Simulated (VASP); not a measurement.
Crystal: IrRh3.

```xyz
4
Lattice="3.8171 0.0000 0.0000 0.0000 3.8171 0.0000 0.0000 0.0000 3.8171" Properties=species:S:1:pos:R:3 pbc="T T T"
Ir    0.0000    0.0000    0.0000
Rh    1.9085    1.9085    0.0000
Rh    1.9085    0.0000    1.9085
Rh    0.0000    1.9085    1.9085
```

Base run:

```yaml
Program: VASP 6.6.1
Functional: LDA
Potentials_or_basis: VASP PAW LDA potentials, release 64 (Ir, Rh_pv)
Cutoff: 500 eV
k_mesh: 7 × 7 × 7
Occupations: fermi-dirac, width 0.05 eV
Spin: no spin polarisation
```

Its results: band gap on the k mesh zero (bands 27 and 28 overlap by 1.74 eV); pressure -10.8 GPa.

**Question.** The run is repeated on the same cell with these changes: functional from LDA to r2SCAN; potentials or basis from VASP PAW LDA potentials, release 64 (Ir, Rh_pv) to VASP PAW PBE potentials, release 64 (Ir, Rh_pv); cutoff from 500 eV to 550 eV. What comes out?

**Answer.** Band gap on the k mesh zero (bands 27 and 28 overlap by 1.77 eV); pressure -0.1 GPa.

Caveats: spin-orbit coupling is left out, which moves the levels of the heavy elements; the cell stands under tension (at least some runs); the PAW data sets were made with another functional, which shifts forces and pressure a little (at least some runs).

Wall times with 4 atoms in the input: LDA single point, 15 s; r2SCAN single point, 90 s. They ran on one MPI rank of Intel Xeon Platinum 8488C (Sapphire Rapids). Launch command: `mpirun -np 1 vasp_std > vasp.out`. The times give a sense of scale, and aren't a controlled comparison. The hosts were shared with other jobs, which can slow a run.
